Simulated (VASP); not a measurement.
# SbPd (P6_3/mmc) in VASP: further runs

Runs on SbPd. Level: PBEsol. Tasks: single point.

Everything below comes from runs of VASP 6.6.1. Logs are shortened: lines on timing, memory, paths and dates and some standing lists are left out, and cuts for length are marked.

## Step 1: The cell of the first run

It takes space group P6_3/mmc (No. 194, hexagonal). The conventional cell has a = 4.090 Å, b = 4.090 Å, c = 5.570 Å, α = 90.00°, β = 90.00°, γ = 120.00°. Sb (site symmetry -6m2) has 6 Pd at 2.74 Å and 6 Sb at 3.65 Å within 3.7 Å. Pd (site symmetry -3m) has 6 Sb at 2.74 Å and 2 Pd at 2.79 Å within 3.6 Å.

## Step 2: Single point, PBEsol

Input file INCAR:

```
ALGO     = Normal         # electronic algorithm
EDIFF    = 1E-6           # SCF threshold, eV
ENCUT    = 520            # plane-wave cutoff, eV
GGA      = PS             # functional
ISIF     = 2              # what is computed and relaxed
ISMEAR   = -1             # smearing method
LASPH    = T              # aspherical terms in the spheres
LCHARG   = F              # write CHGCAR
LREAL    = F              # projectors in reciprocal space
LWAVE    = F              # write WAVECAR
NBANDS   = 23             # bands
NELM     = 100            # most SCF steps
PREC     = Accurate       # precision mode
SIGMA    = 0.08           # smearing width, eV
```

Input file KPOINTS:

```
k-points
0
Gamma
  10 10 6
```

Input file POSCAR:

```
SbPd
1.0
    4.0895698565      0.0000000000      0.0000000000
   -2.0447849282      3.5416713863      0.0000000000
    0.0000000000      0.0000000000      5.5702857144
Sb Pd
2 2
Direct
    0.3333333333      0.6666666667      0.2500000000
    0.6666666667      0.3333333333      0.7500000000
    0.0000000000      0.0000000000      0.0000000000
    0.0000000000      0.0000000000      0.5000000000
```

Potentials or basis: VASP PAW PBE potentials, release 64 (Sb, Pd).

Run with:

```console
cat potpaw_PBE.64/Sb/POTCAR potpaw_PBE.64/Pd/POTCAR > POTCAR
mpirun -np 1 vasp_std > vasp.out
```

OUTCAR:

```text
EDIFF = 1E-6
   ENCUT = 520
   GGA = PS
   ISIF = 2
   ISMEAR = -1
   LASPH = T
   LREAL = F
   NELM = 100
   PREC = Accurate

 ion  position               nearest neighbor table
   1  0.333  0.667  0.250-   3 2.74   4 2.74   3 2.74   4 2.74   3 2.74   4 2.74   2 3.65   2 3.65
                             2 3.65   2 3.65   2 3.65   2 3.65
   2  0.667  0.333  0.750-   3 2.74   4 2.74   3 2.74   4 2.74   3 2.74   4 2.74   1 3.65   1 3.65
                             1 3.65   1 3.65   1 3.65   1 3.65
   3  0.000  0.000  0.000-   1 2.74   2 2.74   1 2.74   2 2.74   2 2.74   1 2.74   4 2.79   4 2.79

   4  0.000  0.000  0.500-   1 2.74   2 2.74   1 2.74   2 2.74   2 2.74   1 2.74   3 2.79   3 2.79

  LATTYP: Found a hexagonal cell.
 ALAT       =     4.0895698565
 C/A-ratio  =     1.3620712960

  Lattice vectors:

 A1 = (   4.0895698565,   0.0000000000,   0.0000000000)
 A2 = (  -2.0447849282,   3.5416713863,   0.0000000000)
 A3 = (   0.0000000000,   0.0000000000,   5.5702857144)

Analysis of symmetry for initial positions (statically):
=====================================================================
 Subroutine PRICEL returns:
 Original cell was already a primitive cell.

 Routine SETGRP: Setting up the symmetry group for a
 hexagonal supercell.

 Subroutine GETGRP returns: Found 24 space group operations
 (whereof 12 operations were pure point group operations)
 out of a pool of 24 trial point group operations.

The static configuration has the point symmetry D_3d.
 The point group associated with its full space group is D_6h.

Analysis of symmetry for dynamics (positions and initial velocities):
=====================================================================
 Subroutine PRICEL returns:
 Original cell was already a primitive cell.

 Routine SETGRP: Setting up the symmetry group for a
 hexagonal supercell.

 Subroutine GETGRP returns: Found 24 space group operations
 (whereof 12 operations were pure point group operations)
 out of a pool of 24 trial point group operations.

The dynamic configuration has the point symmetry D_3d.
 The point group associated with its full space group is D_6h.

 Subroutine INISYM returns: Found 24 space group operations
 (whereof 12 operations are pure point group operations),
 and found     1 'primitive' translations

----------------------------------------------------------------------------------------

                                     Primitive cell

  volume of cell :      80.6795

  direct lattice vectors                    reciprocal lattice vectors
     4.089569856  0.000000000  0.000000000     0.244524494  0.141176282  0.000000000
    -2.044784928  3.541671386  0.000000000     0.000000000  0.282352565  0.000000000
     0.000000000  0.000000000  5.570285714     0.000000000  0.000000000  0.179524005

  length of vectors
     4.089569856  4.089569856  5.570285714     0.282352565  0.282352565  0.179524005

  position of ions in fractional coordinates (direct lattice)
     0.333333333  0.666666667  0.250000000
     0.666666667  0.333333333  0.750000000
     0.000000000  0.000000000  0.000000000
     0.000000000  0.000000000  0.500000000

  ion indices of the primitive-cell ions
   primitive index   ion index
                 1           1
                 2           2
                 3           3
                 4           4

----------------------------------------------------------------------------------------

 KPOINTS: k-points

Automatic generation of k-mesh.
 Grid dimensions read from file:
 generate k-points for:   10   10    6

 Generating k-lattice:

  Cartesian coordinates                     Fractional coordinates (reciprocal lattice)
     0.024452449  0.014117628  0.000000000     0.100000000  0.000000000  0.000000000
     0.000000000  0.028235256  0.000000000     0.000000000  0.100000000  0.000000000
     0.000000000  0.000000000  0.029920667     0.000000000  0.000000000  0.166666667

  Length of vectors
     0.028235256  0.028235256  0.029920667

  Shift w.r.t. Gamma in fractional coordinates (k-lattice)
     0.000000000  0.000000000  0.000000000

 Subroutine IBZKPT returns following result:
 ===========================================

 Found     56 irreducible k-points:

 Following reciprocal coordinates:
            Coordinates               Weight
  0.000000  0.000000  0.000000      1.000000
  0.100000  0.000000  0.000000      6.000000
  0.200000  0.000000  0.000000      6.000000
  0.300000  0.000000  0.000000      6.000000
  0.400000  0.000000  0.000000      6.000000
  0.500000  0.000000  0.000000      3.000000
[... 16 lines left out ...]
  0.300000  0.100000  0.166667     24.000000
  0.400000  0.100000  0.166667     24.000000
 [... further k-points ...]
   k-points           NKPTS =     56   k-points in BZ     NKDIM =     56   number of bands    NBANDS=     23
   number of dos      NEDOS =    301   number of ions     NIONS =      4
   total plane-waves  NPLWV =  37800
   dimension x,y,z NGX =    30 NGY =   30 NGZ =   42
   dimension x,y,z NGXF=    60 NGYF=   60 NGZF=   84
   ions per type =               2   2
   NGX,Y,Z   is equivalent  to a cutoff of  12.20, 12.20, 12.53 a.u.
   NGXF,Y,Z  is equivalent  to a cutoff of  24.39, 24.39, 25.07 a.u.
 SYSTEM =  unknown system
   PREC   = accura    normal or accurate (medium, high low for compatibility)
   ISTART =      0    job   : 0-new  1-cont  2-samecut
   ICHARG =      2    charge: 1-file 2-atom 10-const
   ISPIN  =      1    spin polarized calculation?
   LNONCOLLINEAR =      F non collinear calculations
   LSORBIT =      F    spin-orbit coupling
   LASPH  =      T    aspherical Exc in radial PAW
   ENCUT  =  520.0 eV  38.22 Ry    6.18 a.u.   7.60  7.60 10.36*2*pi/ulx,y,z
   NELM   =    100;   NELMIN=  2; NELMDL= -5     # of ELM steps
   EDIFF  = 0.1E-05   stopping-criterion for ELM
   LREAL  =      F    real-space projection
   EDIFFG = 0.1E-04   stopping-criterion for IOM
   NSW    =      0    number of steps for IOM
   IBRION =     -1    ionic relax: 0-MD 1-quasi-New 2-CG
   NFREE  =      0    steps in history (QN), initial steepest desc. (CG)
   ISIF   =      2    stress and relaxation
   ISYM   =      2    0-nonsym 1-usesym 2-fastsym
   POTIM  = 0.5000    time-step for ionic-motion
   TEBEG  =    0.0;   TEEND  =   0.0 temperature during run
   PSTRESS=    0.0 pullay stress
   NELECT =      30.0000    total number of electrons
   NUPDOWN=      -1.0000    fix difference up-down
   EMIN   =  10.00;   EMAX   =-10.00  energy-range for DOS
   EFERMI =   0.00;   METHOD = LEGACY
   ISMEAR =    -1;   SIGMA  =   0.08  broadening in eV -4-tet -1-fermi 0-gaus
   EFERMI_NEDOS =   21; number of points for ismear=-14 and -15
   IALGO  =     38    algorithm
   IMIX   =      4    mixing-type and parameters
     AMIX     =   0.40;   BMIX     =  1.00
     AMIX_MAG =   1.60;   BMIX_MAG =  1.00
  volume/ion in A,a.u.               =      20.17       136.11
  Fermi-wavevector in a.u.,A,eV,Ry     =   1.177229  2.224639 18.855867  1.385867
  Thomas-Fermi vector in A             =   2.313579
   LORBIT       =      0    0 simple, 1 ext, 2 COOP (PROOUT), +10 PAW based schemes
   GGA     = PS    functional components
   LHFCALC =     F    Hartree Fock is set to
   AEXX    =    0.0000 exact exchange contribution
   IVDW    =     0    specifies the selected vdW correction
   LEPSILON=     F    determine dielectric tensor
   LRPA    =     F    only Hartree local field effects (RPA)
 non-spin polarized calculation
  energy-cutoff  :      520.00
  volume of cell :       80.68
 maximum number of plane-waves:      2190
   NGX = 15   NGY = 15   NGZ = 21

 number of electron      29.9999999 magnetization

 Free energy of the ion-electron system (eV)
  ---------------------------------------------------
  ext. energy  EPLUGINS =         0.00000000
  ---------------------------------------------------
  free energy    TOTEN  =       -22.92059437 eV

  energy without entropy =      -22.88334340  energy(sigma->0) =      -22.90196888

 E-fermi :   9.4197     XC(G=0): -11.4720

 val. band max:        9.3957820599   @ k =   0.2000   0.0000   0.1667
 cond. band min:       9.4830454751   @ k =   0.3000   0.0000   0.3333
 fundamental gap:      0.0872634152
 Fermi energy:         9.4196703615

 k-point     1 :       0.0000    0.0000    0.0000
  band No.  band energies     occupation
      1      -2.7153      2.00000
      2       0.6858      2.00000
      3       3.2716      2.00000
      4       4.1598      2.00000
      5       4.1598      2.00000
      6       4.6165      2.00000
[... 15 lines left out ...]
     22      15.3359      0.00000
     23      17.9898      0.00000

 k-point     2 :       0.1000    0.0000    0.0000
  band No.  band energies     occupation
      1      -2.6008      2.00000
      2       0.6096      2.00000
      3       3.4085      2.00000
      4       4.1924      2.00000
      5       4.3071      2.00000
      6       4.6026      2.00000
[... 15 lines left out ...]
     22      15.7962      0.00000
     23      16.9781      0.00000

 k-point     3 :       0.2000    0.0000    0.0000
  band No.  band energies     occupation
      1      -2.2667      2.00000
      2       0.4195      2.00000
      3       3.8030      2.00000
      4       4.2634      2.00000
      5       4.5109      2.00000
      6       4.6719      2.00000
[... 15 lines left out ...]
     22      16.4392      0.00000
     23      16.4705      0.00000
[... 495 lines left out ...]
 k-point    23 :       0.3000    0.1000    0.1667
  band No.  band energies     occupation
      1      -1.2801      2.00000
      2      -0.0532      2.00000
      3       3.7727      2.00000
      4       4.2382      2.00000
      5       4.4774      2.00000
      6       4.8350      2.00000
[... 15 lines left out ...]
     22      17.1481      0.00000
     23      17.4842      0.00000

 k-point    24 :       0.4000    0.1000    0.1667
  band No.  band energies     occupation
      1      -0.7101      2.00000
      2      -0.2817      2.00000
      3       3.2365      2.00000
      4       4.2445      2.00000
      5       4.6694      2.00000
      6       4.7745      2.00000
[... 15 lines left out ...]
     22      17.6954      0.00000
     23      18.8421      0.00000

 [... further k-points ...]

------------------------ aborting loop because EDIFF is reached ----------------------------------------

  FORCE on cell =-STRESS in cart. coord.  units (eV):
  Direction    XX          YY          ZZ          XY          YZ          ZX
  --------------------------------------------------------------------------------------
  -------------------------------------------------------------------------------------
  Total       -0.0714903     -0.0714903     -0.0806360     -0.0000000      0.0000000      0.0000000
  in kB       -1.4196926     -1.4196926     -1.6013127     -0.0000000      0.0000000      0.0000000
  external PRESSURE =      -1.4802326 kB  Pullay stress =       0.0000000 kB

 VOLUME and BASIS-vectors are now :
 -----------------------------------------------------------------------------
  energy-cutoff  :      520.00
  volume of cell :       80.68
      direct lattice vectors                 reciprocal lattice vectors
     4.089569856  0.000000000  0.000000000     0.244524494  0.141176282  0.000000000
    -2.044784928  3.541671386  0.000000000     0.000000000  0.282352565  0.000000000
     0.000000000  0.000000000  5.570285714     0.000000000  0.000000000  0.179524005

 POSITION                                       TOTAL-FORCE (eV/Angst)
 -----------------------------------------------------------------------------------
     -0.00000      2.36111      1.39257         0.000000      0.000000      0.000000
      2.04478      1.18056      4.17771        -0.000000     -0.000000      0.000000
      0.00000      0.00000      0.00000         0.000000      0.000000      0.000000
      0.00000      0.00000      2.78514         0.000000      0.000000      0.000000
 -----------------------------------------------------------------------------------
    total drift:                               -0.000000      0.000000      0.000000

  FREE ENERGIE OF THE ION-ELECTRON SYSTEM (eV)
  ---------------------------------------------------
  free  energy   TOTEN  =       -22.9205943663 eV

  energy  without entropy=      -22.8833434014  energy(sigma->0) =      -22.90196888
```

Run time: 68 s. Hardware: 1 thread of Intel Xeon Platinum 8259CL at 2.50GHz (Skylake/Cascade Lake), shared host; peak memory 0.24 GiB.

Results:

```yaml
Free_energy: -22.9206 eV
Pressure: -0.1 GPa
Band_gap_on_the_k_mesh: zero (bands 15 and 16 overlap by 3.93 eV)
```

Caveat: the PAW data sets were made with another functional, which shifts forces and pressure a little; spin-orbit coupling is left out, which moves the levels of the heavy elements.

(Continued in part 2 of 2.)

The gap in the log of VASP goes by the Fermi energy; the results here count the filled bands.